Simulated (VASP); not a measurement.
# HfTeSe4 (P2/m) in VASP: single point with PBEsol

Aim: the single point of HfTeSe4 with PBEsol.

Everything below comes from runs of VASP 6.6.1. Logs are shortened: lines on timing, memory, paths and dates and some standing lists are left out, and cuts for length are marked.

## Step 1: The cell of the first run

Symmetry: P2/m, No. 10, monoclinic system. Conventional cell: a = 6.627 Å, b = 3.867 Å, c = 6.849 Å, α = 90.00°, β = 90.37°, γ = 90.00°. Hf (site symmetry 2/m) has 6 Se at 2.69 to 2.71 Å within 3.6 Å. Within 3.7 Å of Te (site symmetry 2/m) lie 6 Se at 2.81 Å. Within 3.6 Å of Se (site symmetry m) lie 2 Hf at 2.71 Å and 1 Te at 2.81 Å. Se (site symmetry m) has 1 Hf at 2.69 Å and 2 Te at 2.81 Å within 3.6 Å.

## Step 2: Single point, PBEsol

Contents of INCAR:

```
PREC = Accurate
ENCUT = 520
EDIFF = 1E-6
ISMEAR = 0
SIGMA = 0.01
LREAL = False
LASPH = True
NELM = 80
ALGO = Normal
ISIF = 2
LWAVE = False
LCHARG = False
GGA = PS
NBANDS = 29
```

Contents of KPOINTS:

```
regular mesh
0
Gamma
  4 6 4
```

Contents of POSCAR:

```
HfTeSe4
1.0
    6.6268620000      0.0000000000      0.0000000000
    0.0000000000      3.8667840000      0.0000000000
   -0.0441700000      0.0000000000      6.8485960000
Hf Te Se
1 1 4
Direct
    0.0000000000      0.5000000000      0.5000000000
    0.0000000000      0.0000000000      0.0000000000
    0.7647420000      0.0000000000      0.6566530000
    0.2424070000      0.5000000000      0.8172200000
    0.7575930000      0.5000000000      0.1827800000
    0.2352580000      0.0000000000      0.3433470000
```

Potentials or basis: VASP PAW PBE potentials, release 64 (Hf_pv, Te, Se).

Started as:

```bash
> cat potpaw_PBE.64/Hf_pv/POTCAR potpaw_PBE.64/Te/POTCAR potpaw_PBE.64/Se/POTCAR > POTCAR
> mpirun -np 1 vasp_std > vasp.out
```

OUTCAR:

```text
PREC = Accurate
   ENCUT = 520
   EDIFF = 1E-6
   ISMEAR = 0
   LREAL = False
   LASPH = True
   NELM = 80
   ISIF = 2
   GGA = PS

 ion  position               nearest neighbor table
   1  0.000  0.500  0.500-   4 2.69   5 2.69   3 2.71   6 2.71   3 2.71   6 2.71
   2  0.000  0.000  0.000-   4 2.81   5 2.81   4 2.81   5 2.81   3 2.81   6 2.81
   3  0.765  0.000  0.657-   1 2.71   1 2.71   2 2.81
   4  0.242  0.500  0.817-   1 2.69   2 2.81   2 2.81
   5  0.758  0.500  0.183-   1 2.69   2 2.81   2 2.81
   6  0.235  0.000  0.343-   1 2.71   1 2.71   2 2.81

  LATTYP: Found a simple monoclinic cell.
 ALAT       =     6.6268620000
 B/A-ratio  =     0.5835015125
 C/A-ratio  =     1.0334813726
 COS(beta)  =    -0.0064493630

  Lattice vectors:

 A1 = (   6.6268620000,   0.0000000000,   0.0000000000)
 A2 = (   0.0000000000,   3.8667840000,   0.0000000000)
 A3 = (  -0.0441700000,   0.0000000000,   6.8485960000)

Analysis of symmetry for initial positions (statically):
=====================================================================
 Subroutine PRICEL returns:
 Original cell was already a primitive cell.

 Routine SETGRP: Setting up the symmetry group for a
 simple monoclinic supercell.

 Subroutine GETGRP returns: Found  4 space group operations
 (whereof  4 operations were pure point group operations)
 out of a pool of  4 trial point group operations.

The static configuration has the point symmetry C_2h.

Analysis of symmetry for dynamics (positions and initial velocities):
=====================================================================
 Subroutine PRICEL returns:
 Original cell was already a primitive cell.

 Routine SETGRP: Setting up the symmetry group for a
 simple monoclinic supercell.

 Subroutine GETGRP returns: Found  4 space group operations
 (whereof  4 operations were pure point group operations)
 out of a pool of  4 trial point group operations.

The dynamic configuration has the point symmetry C_2h.

 Subroutine INISYM returns: Found  4 space group operations
 (whereof  4 operations are pure point group operations),
 and found     1 'primitive' translations

----------------------------------------------------------------------------------------

                                     Primitive cell

  volume of cell :     175.4928

  direct lattice vectors                    reciprocal lattice vectors
     6.626862000  0.000000000  0.000000000     0.150900985  0.000000000  0.000973235
     0.000000000  3.866784000  0.000000000     0.000000000  0.258612842  0.000000000
    -0.044170000  0.000000000  6.848596000     0.000000000  0.000000000  0.146015329

  length of vectors
     6.626862000  3.866784000  6.848738436     0.150904123  0.258612842  0.146015329

  position of ions in fractional coordinates (direct lattice)
     0.000000000  0.500000000  0.500000000
     0.000000000  0.000000000  0.000000000
     0.764742000  0.000000000  0.656653000
     0.242407000  0.500000000  0.817220000
     0.757593000  0.500000000  0.182780000
     0.235258000  0.000000000  0.343347000

  ion indices of the primitive-cell ions
   primitive index   ion index
                 1           1
                 2           2
                 3           3
                 4           4
                 5           5
                 6           6

----------------------------------------------------------------------------------------

 KPOINTS: regular mesh

Automatic generation of k-mesh.
 Grid dimensions read from file:
 generate k-points for:    4    6    4

 Generating k-lattice:

  Cartesian coordinates                     Fractional coordinates (reciprocal lattice)
     0.037725246  0.000000000  0.000243309     0.250000000  0.000000000  0.000000000
     0.000000000  0.043102140  0.000000000     0.000000000  0.166666667  0.000000000
     0.000000000  0.000000000  0.036503832     0.000000000  0.000000000  0.250000000

  Length of vectors
     0.037726031  0.043102140  0.036503832

  Shift w.r.t. Gamma in fractional coordinates (k-lattice)
     0.000000000  0.000000000  0.000000000

 Subroutine IBZKPT returns following result:
 ===========================================

 Found     40 irreducible k-points:

 Following reciprocal coordinates:
            Coordinates               Weight
  0.000000  0.000000  0.000000      1.000000
  0.250000  0.000000  0.000000      2.000000
  0.500000  0.000000  0.000000      1.000000
  0.000000  0.166667  0.000000      2.000000
  0.250000  0.166667  0.000000      4.000000
  0.500000  0.166667  0.000000      2.000000
[... 16 lines left out ...]
  0.500000  0.333333  0.250000      4.000000
 -0.250000  0.333333  0.250000      4.000000
 [... further k-points ...]
   k-points           NKPTS =     40   k-points in BZ     NKDIM =     40   number of bands    NBANDS=     29
   number of dos      NEDOS =    301   number of ions     NIONS =      6
   total plane-waves  NPLWV =  81000
   dimension x,y,z NGX =    50 NGY =   30 NGZ =   54
   dimension x,y,z NGXF=   100 NGYF=   60 NGZF=  108
   ions per type =               1   1   4
   NGX,Y,Z   is equivalent  to a cutoff of  12.54, 12.90, 13.11 a.u.
   NGXF,Y,Z  is equivalent  to a cutoff of  25.09, 25.80, 26.22 a.u.
 SYSTEM =  unknown system
   PREC   = accura    normal or accurate (medium, high low for compatibility)
   ISTART =      0    job   : 0-new  1-cont  2-samecut
   ICHARG =      2    charge: 1-file 2-atom 10-const
   ISPIN  =      1    spin polarized calculation?
   LNONCOLLINEAR =      F non collinear calculations
   LSORBIT =      F    spin-orbit coupling
   LASPH  =      T    aspherical Exc in radial PAW
   ENCUT  =  520.0 eV  38.22 Ry    6.18 a.u.  12.32  7.19 12.73*2*pi/ulx,y,z
   NELM   =     80;   NELMIN=  2; NELMDL= -5     # of ELM steps
   EDIFF  = 0.1E-05   stopping-criterion for ELM
   LREAL  =      F    real-space projection
   EDIFFG = 0.1E-04   stopping-criterion for IOM
   NSW    =      0    number of steps for IOM
   IBRION =     -1    ionic relax: 0-MD 1-quasi-New 2-CG
   NFREE  =      0    steps in history (QN), initial steepest desc. (CG)
   ISIF   =      2    stress and relaxation
   ISYM   =      2    0-nonsym 1-usesym 2-fastsym
   POTIM  = 0.5000    time-step for ionic-motion
   TEBEG  =    0.0;   TEEND  =   0.0 temperature during run
   PSTRESS=    0.0 pullay stress
   NELECT =      40.0000    total number of electrons
   NUPDOWN=      -1.0000    fix difference up-down
   EMIN   =  10.00;   EMAX   =-10.00  energy-range for DOS
   EFERMI =   0.00;   METHOD = LEGACY
   ISMEAR =     0;   SIGMA  =   0.01  broadening in eV -4-tet -1-fermi 0-gaus
   EFERMI_NEDOS =   21; number of points for ismear=-14 and -15
   IALGO  =     38    algorithm
   IMIX   =      4    mixing-type and parameters
     AMIX     =   0.40;   BMIX     =  1.00
     AMIX_MAG =   1.60;   BMIX_MAG =  1.00
  volume/ion in A,a.u.               =      29.25       197.38
  Fermi-wavevector in a.u.,A,eV,Ry     =   1.000019  1.889762 13.606350  1.000039
  Thomas-Fermi vector in A             =   2.132348
   LORBIT       =      0    0 simple, 1 ext, 2 COOP (PROOUT), +10 PAW based schemes
   GGA     = PS    functional components
   LHFCALC =     F    Hartree Fock is set to
   AEXX    =    0.0000 exact exchange contribution
   IVDW    =     0    specifies the selected vdW correction
   LEPSILON=     F    determine dielectric tensor
   LRPA    =     F    only Hartree local field effects (RPA)
 non-spin polarized calculation
 Gauss-broadening in eV      SIGMA  =   0.01
  energy-cutoff  :      520.00
  volume of cell :      175.49
 maximum number of plane-waves:      4752
 NGX is ok and might be reduce to    50
   NGX = 25   NGY = 15   NGZ = 25

 number of electron      40.0000005 magnetization

 Free energy of the ion-electron system (eV)
  ---------------------------------------------------
  ext. energy  EPLUGINS =         0.00000000
  ---------------------------------------------------
  free energy    TOTEN  =       -33.25900659 eV

  energy without entropy =      -33.25900659  energy(sigma->0) =      -33.25900659

 E-fermi :   2.7147     XC(G=0):  -8.9739

 val. band max:        2.5852695389   @ k =   0.5000   0.5000   0.0000
 cond. band min:       3.4959601607   @ k =   0.0000   0.0000   0.5000
 fundamental gap:      0.9106906218
 Fermi energy:         2.7147109504

 k-point     1 :       0.0000    0.0000    0.0000
  band No.  band energies     occupation
      1     -28.4892      2.00000
      2     -28.4694      2.00000
      3     -28.4303      2.00000
      4     -11.7182      2.00000
      5      -9.7778      2.00000
      6      -9.5099      2.00000
[... 21 lines left out ...]
     28       7.5745      0.00000
     29       7.7613      0.00000

 k-point     2 :       0.2500    0.0000    0.0000
  band No.  band energies     occupation
      1     -28.4892      2.00000
      2     -28.4694      2.00000
      3     -28.4303      2.00000
      4     -11.6946      2.00000
      5      -9.8112      2.00000
      6      -9.5159      2.00000
[... 21 lines left out ...]
     28       7.5673      0.00000
     29       7.8363      0.00000

 k-point     3 :       0.5000    0.0000    0.0000
  band No.  band energies     occupation
      1     -28.4892      2.00000
      2     -28.4694      2.00000
      3     -28.4303      2.00000
      4     -11.6698      2.00000
      5      -9.8531      2.00000
      6      -9.5309      2.00000
[... 21 lines left out ...]
     28       7.7216      0.00000
     29       7.9969      0.00000

 k-point     4 :       0.0000    0.1667    0.0000
  band No.  band energies     occupation
      1     -28.4861      2.00000
      2     -28.4682      2.00000
      3     -28.4469      2.00000
      4     -11.5019      2.00000
      5      -9.6653      2.00000
      6      -9.4471      2.00000
[... 597 lines left out ...]
     28       7.8380      0.00000
     29       8.7372      0.00000

 k-point    23 :       0.5000    0.3333    0.2500
  band No.  band energies     occupation
      1     -28.4799      2.00000
      2     -28.4798      2.00000
      3     -28.4658      2.00000
      4     -10.7871      2.00000
      5      -9.5777      2.00000
      6      -9.5170      2.00000
[... 21 lines left out ...]
     28       7.8311      0.00000
     29       8.5644      0.00000

 k-point    24 :      -0.2500    0.3333    0.2500
  band No.  band energies     occupation
      1     -28.4799      2.00000
      2     -28.4798      2.00000
      3     -28.4658      2.00000
      4     -10.8109      2.00000
      5      -9.5791      2.00000
      6      -9.4578      2.00000
[... 21 lines left out ...]
     28       7.7448      0.00000
     29       8.4303      0.00000

 [... further k-points ...]

------------------------ aborting loop because EDIFF is reached ----------------------------------------

  FORCE on cell =-STRESS in cart. coord.  units (eV):
  Direction    XX          YY          ZZ          XY          YZ          ZX
  --------------------------------------------------------------------------------------
  -------------------------------------------------------------------------------------
  Total       -2.5174746     -2.8682820     -3.0128132      0.0000000      0.0000000      0.0531895
  in kB      -22.9835067    -26.1862337    -27.5057438      0.0000000      0.0000000      0.4855983
  external PRESSURE =     -25.5584947 kB  Pullay stress =       0.0000000 kB

 VOLUME and BASIS-vectors are now :
 -----------------------------------------------------------------------------
  energy-cutoff  :      520.00
  volume of cell :      175.49
      direct lattice vectors                 reciprocal lattice vectors
     6.626862000  0.000000000  0.000000000     0.150900985  0.000000000  0.000973235
     0.000000000  3.866784000  0.000000000     0.000000000  0.258612842  0.000000000
    -0.044170000  0.000000000  6.848596000     0.000000000  0.000000000  0.146015329

 POSITION                                       TOTAL-FORCE (eV/Angst)
 -----------------------------------------------------------------------------------
     -0.02209      1.93339      3.42430        -0.000000      0.000000      0.000000
      0.00000      0.00000      0.00000        -0.000000      0.000000      0.000000
      5.03884      0.00000      4.49715         0.288965      0.000000     -0.017943
      1.57030      1.93339      5.59681        -0.276512      0.000000     -0.005930
      5.01239      1.93339      1.25179         0.276512     -0.000000      0.005930
      1.54386      0.00000      2.35144        -0.288965      0.000000      0.017943
 -----------------------------------------------------------------------------------
    total drift:                                0.000000      0.000000     -0.000000

  FREE ENERGIE OF THE ION-ELECTRON SYSTEM (eV)
  ---------------------------------------------------
  free  energy   TOTEN  =       -33.2590065866 eV

  energy  without entropy=      -33.2590065866  energy(sigma->0) =      -33.25900659
```

Wall time 2.2 min (1 thread of Intel Xeon Platinum 8488C (Sapphire Rapids), shared host); peak memory 0.39 GiB.

Results:

- Free energy: -33.2590 eV
- Pressure: -2.6 GPa
- Largest force: 0.290 eV/Å
- Band gap on the k mesh: 0.91 eV (least direct gap 0.92 eV)

Forces in eV/Å, atoms in the order of the input:
```
Hf   0.000  0.000  0.000
Te   0.000  0.000  0.000
Se   0.289  0.000 -0.018
Se  -0.277  0.000 -0.006
Se   0.277  0.000  0.006
Se  -0.289  0.000  0.018
```

Levels at points of the mesh, in eV from the valence-band top:
| k point | band 16 | band 17 | band 18 | band 19 | band 20 | band 21 | band 22 | band 23 | band 24 | band 25 |
| --- | --- | --- | --- | --- | --- | --- | --- | --- | --- | --- |
| (0.00, 0.00, 0.00) | -1.14 | -0.87 | -0.64 | -0.41 | -0.35 | 1.06 | 1.26 | 1.95 | 2.48 | 2.60 |
| (0.50, 0.00, 0.00) | -1.58 | -1.18 | -1.00 | -0.58 | -0.35 | 1.07 | 1.21 | 2.01 | 2.29 | 2.57 |
| (0.00, 0.50, 0.00) | -2.07 | -1.85 | -1.58 | -1.17 | -0.29 | 1.11 | 1.42 | 2.85 | 2.94 | 3.25 |
| (0.50, 0.50, 0.00) | -1.81 | -1.80 | -1.24 | -0.98 | 0.00 | 1.08 | 1.52 | 2.47 | 2.85 | 2.92 |
| (0.00, 0.00, 0.50) | -1.75 | -1.13 | -0.35 | -0.33 | -0.01 | 0.91 | 1.31 | 1.57 | 2.32 | 2.87 |
| (0.50, 0.00, 0.50) | -1.37 | -1.06 | -1.03 | -0.47 | -0.03 | 1.09 | 1.23 | 1.58 | 2.44 | 3.02 |
| (0.00, 0.50, 0.50) | -1.88 | -1.85 | -1.80 | -1.47 | -1.14 | 1.39 | 1.71 | 2.51 | 2.51 | 2.97 |
| (0.50, 0.50, 0.50) | -1.87 | -1.74 | -1.58 | -1.16 | -1.15 | 1.71 | 1.74 | 2.18 | 2.29 | 2.94 |

Caveat: the PAW data sets were made with another functional, which shifts forces and pressure a little; spin-orbit coupling is left out, which moves the levels of the heavy elements; this functional lacks dispersion, which binds layers or chains, so the pressure and a relaxed spacing across them are unreliable. A k mesh can miss the band edges.
